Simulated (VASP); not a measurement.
# LiPb (Pm-3m) in VASP: notebook

One crystal, LiPb, is run at these levels: LDA; tasks: single point.

Program: VASP 6.6.1. These are calculated values, not measurements. Logs are shortened: lines on timing, memory, paths and dates and some standing lists are left out, and cuts for length are marked.

## 1. The undisturbed crystal

The structure is cubic, space group Pm-3m (No. 221). The conventional cell has a = 3.522 Å, b = 3.522 Å, c = 3.522 Å, α = 90.00°, β = 90.00°, γ = 90.00°. Around Li (site symmetry m-3m) lie 8 Pb at 3.05 Å. Pb (site symmetry m-3m) is surrounded by 8 Li at 3.05 Å.

## 2. Single point, LDA (equal xx and yy strain of -2 %)

Contents of INCAR:

```
ALGO     = Normal         # electronic algorithm
EDIFF    = 1E-7           # SCF threshold, eV
ENCUT    = 520            # plane-wave cutoff, eV
ISIF     = 2              # what is computed and relaxed
ISMEAR   = -1             # smearing method
LASPH    = T              # aspherical terms in the spheres
LCHARG   = T              # write CHGCAR
LELF     = T              # ELF
LREAL    = F              # projectors in reciprocal space
LVHAR    = T            
LWAVE    = F              # write WAVECAR
NBANDS   = 16             # bands
NELM     = 60             # most SCF steps
PREC     = Accurate       # precision mode
SIGMA    = 0.03           # smearing width, eV
```

Contents of KPOINTS:

```
k-points
0
Gamma
  10 10 10
```

Contents of POSCAR:

```
LiPb
1.0
    3.4515600000      0.0000000000      0.0000000000
    0.0000000000      3.4515600000      0.0000000000
    0.0000000000      0.0000000000      3.5220000000
Li Pb
1 1
Direct
    0.5000000000      0.5000000000      0.5000000000
    0.0000000000      0.0000000000      0.0000000000
```

Potentials or basis: VASP PAW LDA potentials, release 64 (Li_sv, Pb_d).

Started as:

```console
$ cat potpaw_LDA.64/Li_sv/POTCAR potpaw_LDA.64/Pb_d/POTCAR > POTCAR
$ mpirun -np 1 vasp_std > vasp.out
```

OUTCAR:

```text
EDIFF = 1E-7
   ENCUT = 520
   ISIF = 2
   ISMEAR = -1
   LASPH = T
   LREAL = F
   NELM = 60
   PREC = Accurate

 ion  position               nearest neighbor table
   1  0.500  0.500  0.500-   2 3.01   2 3.01   2 3.01   2 3.01   2 3.01   2 3.01   2 3.01   2 3.01

   2  0.000  0.000  0.000-   1 3.01   1 3.01   1 3.01   1 3.01   1 3.01   1 3.01   1 3.01   1 3.01

  LATTYP: Found a simple tetragonal cell.
 ALAT       =     3.4515600000
 C/A-ratio  =     1.0204081633

  Lattice vectors:

 A1 = (   3.4515600000,   0.0000000000,   0.0000000000)
 A2 = (   0.0000000000,   3.4515600000,   0.0000000000)
 A3 = (   0.0000000000,   0.0000000000,   3.5220000000)

Analysis of symmetry for initial positions (statically):
=====================================================================
 Subroutine PRICEL returns:
 Original cell was already a primitive cell.

 Routine SETGRP: Setting up the symmetry group for a
 simple tetragonal supercell.

 Subroutine GETGRP returns: Found 16 space group operations
 (whereof 16 operations were pure point group operations)
 out of a pool of 16 trial point group operations.

The static configuration has the point symmetry D_4h.

Analysis of symmetry for dynamics (positions and initial velocities):
=====================================================================
 Subroutine PRICEL returns:
 Original cell was already a primitive cell.

 Routine SETGRP: Setting up the symmetry group for a
 simple tetragonal supercell.

 Subroutine GETGRP returns: Found 16 space group operations
 (whereof 16 operations were pure point group operations)
 out of a pool of 16 trial point group operations.

The dynamic configuration has the point symmetry D_4h.

 Subroutine INISYM returns: Found 16 space group operations
 (whereof 16 operations are pure point group operations),
 and found     1 'primitive' translations

----------------------------------------------------------------------------------------

                                     Primitive cell

  volume of cell :      41.9585

  direct lattice vectors                    reciprocal lattice vectors
[... 76 lines left out ...]
   NGXF,Y,Z  is equivalent  to a cutoff of  26.97, 26.97, 26.43 a.u.
 SYSTEM =  unknown system
   PREC   = accura    normal or accurate (medium, high low for compatibility)
   ISTART =      0    job   : 0-new  1-cont  2-samecut
   ICHARG =      2    charge: 1-file 2-atom 10-const
   ISPIN  =      1    spin polarized calculation?
   LNONCOLLINEAR =      F non collinear calculations
   LSORBIT =      F    spin-orbit coupling
   LASPH  =      T    aspherical Exc in radial PAW
   ENCUT  =  520.0 eV  38.22 Ry    6.18 a.u.   6.42  6.42  6.55*2*pi/ulx,y,z
   NELM   =     60;   NELMIN=  2; NELMDL= -5     # of ELM steps
   EDIFF  = 0.1E-06   stopping-criterion for ELM
   LREAL  =      F    real-space projection
   EDIFFG = 0.1E-05   stopping-criterion for IOM
   NSW    =      0    number of steps for IOM
   IBRION =     -1    ionic relax: 0-MD 1-quasi-New 2-CG
   NFREE  =      0    steps in history (QN), initial steepest desc. (CG)
   ISIF   =      2    stress and relaxation
   ISYM   =      2    0-nonsym 1-usesym 2-fastsym
   POTIM  = 0.5000    time-step for ionic-motion
   TEBEG  =    0.0;   TEEND  =   0.0 temperature during run
   PSTRESS=    0.0 pullay stress
   NELECT =      17.0000    total number of electrons
   NUPDOWN=      -1.0000    fix difference up-down
   EMIN   =  10.00;   EMAX   =-10.00  energy-range for DOS
   EFERMI =   0.00;   METHOD = LEGACY
   ISMEAR =    -1;   SIGMA  =   0.03  broadening in eV -4-tet -1-fermi 0-gaus
   EFERMI_NEDOS =   21; number of points for ismear=-14 and -15
   IALGO  =     38    algorithm
   IMIX   =      4    mixing-type and parameters
     AMIX     =   0.40;   BMIX     =  1.00
     AMIX_MAG =   1.60;   BMIX_MAG =  1.00
  volume/ion in A,a.u.               =      20.98       141.58
  Fermi-wavevector in a.u.,A,eV,Ry     =   1.211391  2.289197 19.966122  1.467469
  Thomas-Fermi vector in A             =   2.346908
   LORBIT       =      0    0 simple, 1 ext, 2 COOP (PROOUT), +10 PAW based schemes
   GGA     = CA    functional components
   LHFCALC =     F    Hartree Fock is set to
   AEXX    =    0.0000 exact exchange contribution
   IVDW    =     0    specifies the selected vdW correction
   LEPSILON=     F    determine dielectric tensor
   LRPA    =     F    only Hartree local field effects (RPA)
 non-spin polarized calculation
  energy-cutoff  :      520.00
  volume of cell :       41.96
 maximum number of plane-waves:      1157
 NGX is ok and might be reduce to    28
   NGX = 13   NGY = 13   NGZ = 13

 number of electron      17.0000007 magnetization

 Free energy of the ion-electron system (eV)
  ---------------------------------------------------
  ext. energy  EPLUGINS =         0.00000000
  ---------------------------------------------------
  free energy    TOTEN  =        -6.97018737 eV

  energy without entropy =       -6.96873312  energy(sigma->0) =       -6.96946025

 E-fermi :   5.8663     XC(G=0):  -9.9261

 val. band max:        5.8658626991   @ k =   0.3000   0.3000   0.5000
 cond. band min:       5.8804385419   @ k =   0.5000   0.5000   0.4000
 fundamental gap:      0.0145758428
 Fermi energy:         5.8662727938

 k-point     1 :       0.0000    0.0000    0.0000
  band No.  band energies     occupation
      1     -39.8300      2.00000
      2     -11.0555      2.00000
      3     -11.0319      2.00000
      4     -10.7520      2.00000
      5     -10.7520      2.00000
      6     -10.7421      2.00000
[... 433 lines left out ...]
      3     -10.9424      2.00000
      4     -10.7957      2.00000
      5     -10.7753      2.00000
      6     -10.7566      2.00000
[... 8 lines left out ...]
     15      17.0467      0.00000
     16      17.8759      0.00000

 [... further k-points ...]
[... 5 lines left out ...]
  --------------------------------------------------------------------------------------
  -------------------------------------------------------------------------------------
  Total       -0.0809037     -0.0809037     -0.3006576      0.0000000     -0.0000000      0.0000000
  in kB       -3.0892921     -3.0892921    -11.4805464      0.0000000     -0.0000000      0.0000000
  external PRESSURE =      -5.8863768 kB  Pullay stress =       0.0000000 kB

 VOLUME and BASIS-vectors are now :
 -----------------------------------------------------------------------------
  energy-cutoff  :      520.00
  volume of cell :       41.96
      direct lattice vectors                 reciprocal lattice vectors
     3.451560000  0.000000000  0.000000000     0.289724067  0.000000000  0.000000000
     0.000000000  3.451560000  0.000000000     0.000000000  0.289724067  0.000000000
     0.000000000  0.000000000  3.522000000     0.000000000  0.000000000  0.283929585

 POSITION                                       TOTAL-FORCE (eV/Angst)
 -----------------------------------------------------------------------------------
      1.72578      1.72578      1.76100         0.000000      0.000000      0.000000
      0.00000      0.00000      0.00000         0.000000      0.000000      0.000000
 -----------------------------------------------------------------------------------
    total drift:                               -0.000000      0.000000      0.000000

  FREE ENERGIE OF THE ION-ELECTRON SYSTEM (eV)
  ---------------------------------------------------
  free  energy   TOTEN  =        -6.9701873713 eV

  energy  without entropy=       -6.9687331247  energy(sigma->0) =       -6.96946025
```

It took 64 s on 1 thread of Intel Xeon Platinum 8375C at 2.90GHz (Ice Lake), shared host; peak memory 0.2 GiB.

What came out:

| Item | Value |
| --- | --- |
| Free energy | -6.9702 eV |
| Band gap on the k mesh | none (metal or under the smearing width) |

Levels at points of the mesh, in eV from the Fermi level:
```tsv
k point	band 5	band 6	band 7	band 8	band 9	band 10	band 11	band 12	band 13	band 14
(0.00, 0.00, 0.00)	-16.62	-16.61	-10.79	1.98	2.45	2.45	5.91	6.65	6.83	13.02
(0.50, 0.00, 0.00)	-16.65	-16.61	-9.11	-4.15	4.52	5.01	6.20	7.19	7.60	8.30
(0.50, 0.50, 0.00)	-16.70	-16.46	-7.20	-2.90	-2.90	2.48	6.58	8.25	8.87	8.87
(0.00, 0.00, 0.50)	-16.68	-16.60	-9.28	-4.16	4.85	4.85	6.41	7.50	7.50	8.42
(0.50, 0.00, 0.50)	-16.69	-16.48	-7.38	-3.02	-2.92	2.39	6.90	8.55	9.21	9.29
(0.50, 0.50, 0.50)	-16.48	-16.46	-5.61	-0.72	-0.72	-0.55	2.52	2.52	2.56	6.44
```

Caveat: the cutoff is under 1.25 times the usual one of these potentials, so pressure, stress and relaxed cells hold a basis-set (Pulay) error. The run has no spin-orbit coupling, so splittings on Pb are missing.

## 3. Single point, LDA (equal xx and yy strain of -1 %)

Contents of INCAR:

```
SYSTEM = LiPb
ALGO = Normal
EDIFF = 1E-6
ENCUT = 520
GGA = CA
ISIF = 2
ISMEAR = -1
LASPH = .TRUE.
LCHARG = .FALSE.
LREAL = .FALSE.
LWAVE = .FALSE.
NBANDS = 16
NELM = 80
PREC = Accurate
SIGMA = 0.03
```

Contents of KPOINTS:

```
k-points
0
G
  10 10 10
  0 0 0
```

Contents of POSCAR:

```
LiPb
1.0
    3.4867800000      0.0000000000      0.0000000000
    0.0000000000      3.4867800000      0.0000000000
    0.0000000000      0.0000000000      3.5220000000
Li Pb
1 1
Direct
    0.5000000000      0.5000000000      0.5000000000
    0.0000000000      0.0000000000      0.0000000000
```

Potentials or basis: VASP PAW LDA potentials, release 64 (Li_sv, Pb_d).

Started as:

```console
$ cat potpaw_LDA.64/Li_sv/POTCAR potpaw_LDA.64/Pb_d/POTCAR > POTCAR
$ mpirun -np 1 vasp_std > vasp.out
```

Run time: 47 s. Hardware: 1 thread of Intel Xeon Platinum 8375C at 2.90GHz (Ice Lake), shared host; peak memory 0.2 GiB.

Results (log left out):

| Item | Value |
| --- | --- |
| Free energy | -6.9664 eV |
| Band gap on the k mesh | none (metal or under the smearing width) |

Levels at points of the mesh, in eV from the Fermi level:
| k point | band 7 | band 8 | band 9 | band 10 | band 11 | band 12 |
| --- | --- | --- | --- | --- | --- | --- |
| (0.00, 0.00, 0.00) | -10.67 | 2.14 | 2.36 | 2.36 | 5.81 | 6.60 |
| (0.50, 0.00, 0.00) | -9.06 | -4.05 | 4.59 | 4.82 | 6.14 | 7.26 |
| (0.50, 0.50, 0.00) | -7.25 | -2.83 | -2.83 | 2.44 | 6.54 | 8.31 |
| (0.00, 0.00, 0.50) | -9.15 | -4.05 | 4.75 | 4.75 | 6.24 | 7.41 |
| (0.50, 0.00, 0.50) | -7.34 | -2.89 | -2.84 | 2.39 | 6.70 | 8.46 |
| (0.50, 0.50, 0.50) | -5.66 | -0.65 | -0.65 | -0.56 | 2.55 | 2.55 |

Caveat: the cutoff is under 1.25 times the usual one of these potentials, so pressure, stress and relaxed cells hold a basis-set (Pulay) error.

## 4. Single point, LDA (zz strain of +2 %)

Contents of INCAR:

```
SYSTEM = LiPb
PREC = Accurate
ENCUT = 520
EDIFF = 1E-6
ISMEAR = -1
SIGMA = 0.03
LREAL = .FALSE.
LASPH = .TRUE.
NELM = 80
ALGO = Normal
ISIF = 2
LWAVE = .FALSE.
LCHARG = .FALSE.
GGA = CA
NBANDS = 16
```

Contents of KPOINTS:

```
regular mesh
0
G
  10 10 10
  0 0 0
```

Contents of POSCAR:

```
LiPb
1.0
    3.5220000000      0.0000000000      0.0000000000
    0.0000000000      3.5220000000      0.0000000000
    0.0000000000      0.0000000000      3.5924400000
Li Pb
1 1
Direct
    0.5000000000      0.5000000000      0.5000000000
    0.0000000000      0.0000000000      0.0000000000
```

Started as:

```console
$ cat potpaw_LDA.64/Li_sv/POTCAR potpaw_LDA.64/Pb_d/POTCAR > POTCAR
$ mpirun -np 1 vasp_std > vasp.out
```

Run time: 49 s. Hardware: 1 thread of Intel Xeon Platinum 8375C at 2.90GHz (Ice Lake), shared host; peak memory 0.2 GiB.

It converged, with:

```
Free energy            : -6.9449 eV
Band gap on the k mesh : none (metal or under the smearing width)
```

Levels at points of the mesh, in eV from the Fermi level:
| k point | band 7 | band 8 | band 9 | band 10 | band 11 | band 12 |
| --- | --- | --- | --- | --- | --- | --- |
| (0.00, 0.00, 0.00) | -10.44 | 1.97 | 2.41 | 2.41 | 5.43 | 6.48 |
| (0.50, 0.00, 0.00) | -8.91 | -3.87 | 4.31 | 4.76 | 5.86 | 7.04 |
| (0.50, 0.50, 0.00) | -7.19 | -2.66 | -2.66 | 2.43 | 6.16 | 8.13 |
| (0.00, 0.00, 0.50) | -9.06 | -3.89 | 4.61 | 4.61 | 6.06 | 7.33 |
| (0.50, 0.00, 0.50) | -7.36 | -2.77 | -2.67 | 2.34 | 6.46 | 8.41 |
| (0.50, 0.50, 0.50) | -5.78 | -0.61 | -0.61 | -0.45 | 2.56 | 2.56 |

Caveat: the cutoff is under 1.25 times the usual one of these potentials, so pressure, stress and relaxed cells hold a basis-set (Pulay) error. Spin-orbit coupling is left out, which matters for the levels of Pb.

## 5. Single point, LDA (volume scaled by 0.94)

Contents of INCAR:

```
PREC = Accurate ; ENCUT = 520
EDIFF = 1E-7 ; ISMEAR = -1
SIGMA = 0.03 ; LREAL = F
LASPH = T ; NELM = 60
ALGO = Normal ; ISIF = 2
LWAVE = F ; LCHARG = T
GGA = CA ; LELF = T
LVHAR = T ; NBANDS = 16
```

Contents of KPOINTS:

```
regular mesh
0
Gamma
  10 10 10
```

Contents of POSCAR:

```
LiPb
1.0
    3.4501022749      0.0000000000      0.0000000000
    0.0000000000      3.4501022749      0.0000000000
    0.0000000000      0.0000000000      3.4501022749
Li Pb
1 1
Direct
    0.5000000000      0.5000000000      0.5000000000
    0.0000000000      0.0000000000      0.0000000000
```

Started as:

```console
$ cat potpaw_LDA.64/Li_sv/POTCAR potpaw_LDA.64/Pb_d/POTCAR > POTCAR
$ mpirun -np 1 vasp_std > vasp.out
```

It took 18 s on 1 thread of AMD EPYC 9R45 (Zen 5), shared host; peak memory 0.13 GiB.

Results (log left out):

| Property | Result |
| --- | --- |
| Free energy | -6.9719 eV |
| Band gap on the k mesh | none (metal or under the smearing width) |

Levels at points of the mesh, in eV from the Fermi level:
| k point | band 5 | band 6 | band 7 | band 8 | band 9 | band 10 | band 11 | band 12 |
| --- | --- | --- | --- | --- | --- | --- | --- | --- |
| (0.00, 0.00, 0.00) | -16.64 | -16.64 | -10.93 | 2.30 | 2.30 | 2.30 | 6.19 | 6.74 |
| (0.50, 0.00, 0.00) | -16.69 | -16.63 | -9.25 | -4.25 | 4.87 | 4.87 | 6.41 | 7.48 |
| (0.50, 0.50, 0.00) | -16.73 | -16.49 | -7.33 | -3.04 | -3.04 | 2.43 | 6.95 | 8.49 |
| (0.50, 0.50, 0.50) | -16.49 | -16.49 | -5.55 | -0.70 | -0.70 | -0.70 | 2.52 | 2.52 |

Caveat: the cutoff is under 1.25 times the usual one of these potentials, so pressure, stress and relaxed cells hold a basis-set (Pulay) error.

## 6. Overview

| cell | gap on the mesh (eV) |
| --- | --- |
| equal xx and yy strain of -2 % | none |
| equal xx and yy strain of -1 % | none |
| zz strain of +2 % | none |
| volume scaled by 0.94 | none |

Alike in all rows: task single point; level LDA; potentials or basis VASP PAW LDA potentials, release 64 (Li_sv, Pb_d); no spin polarisation; k mesh 10 × 10 × 10; cutoff (eV) 520; smearing fermi-dirac 0.03 eV.

Caveats: the cutoff is under 1.25 times the usual one of these potentials, so pressure, stress and relaxed cells hold a basis-set (Pulay) error.

Total energies depend on the potentials used, so only differences within one code and one set of settings carry meaning.
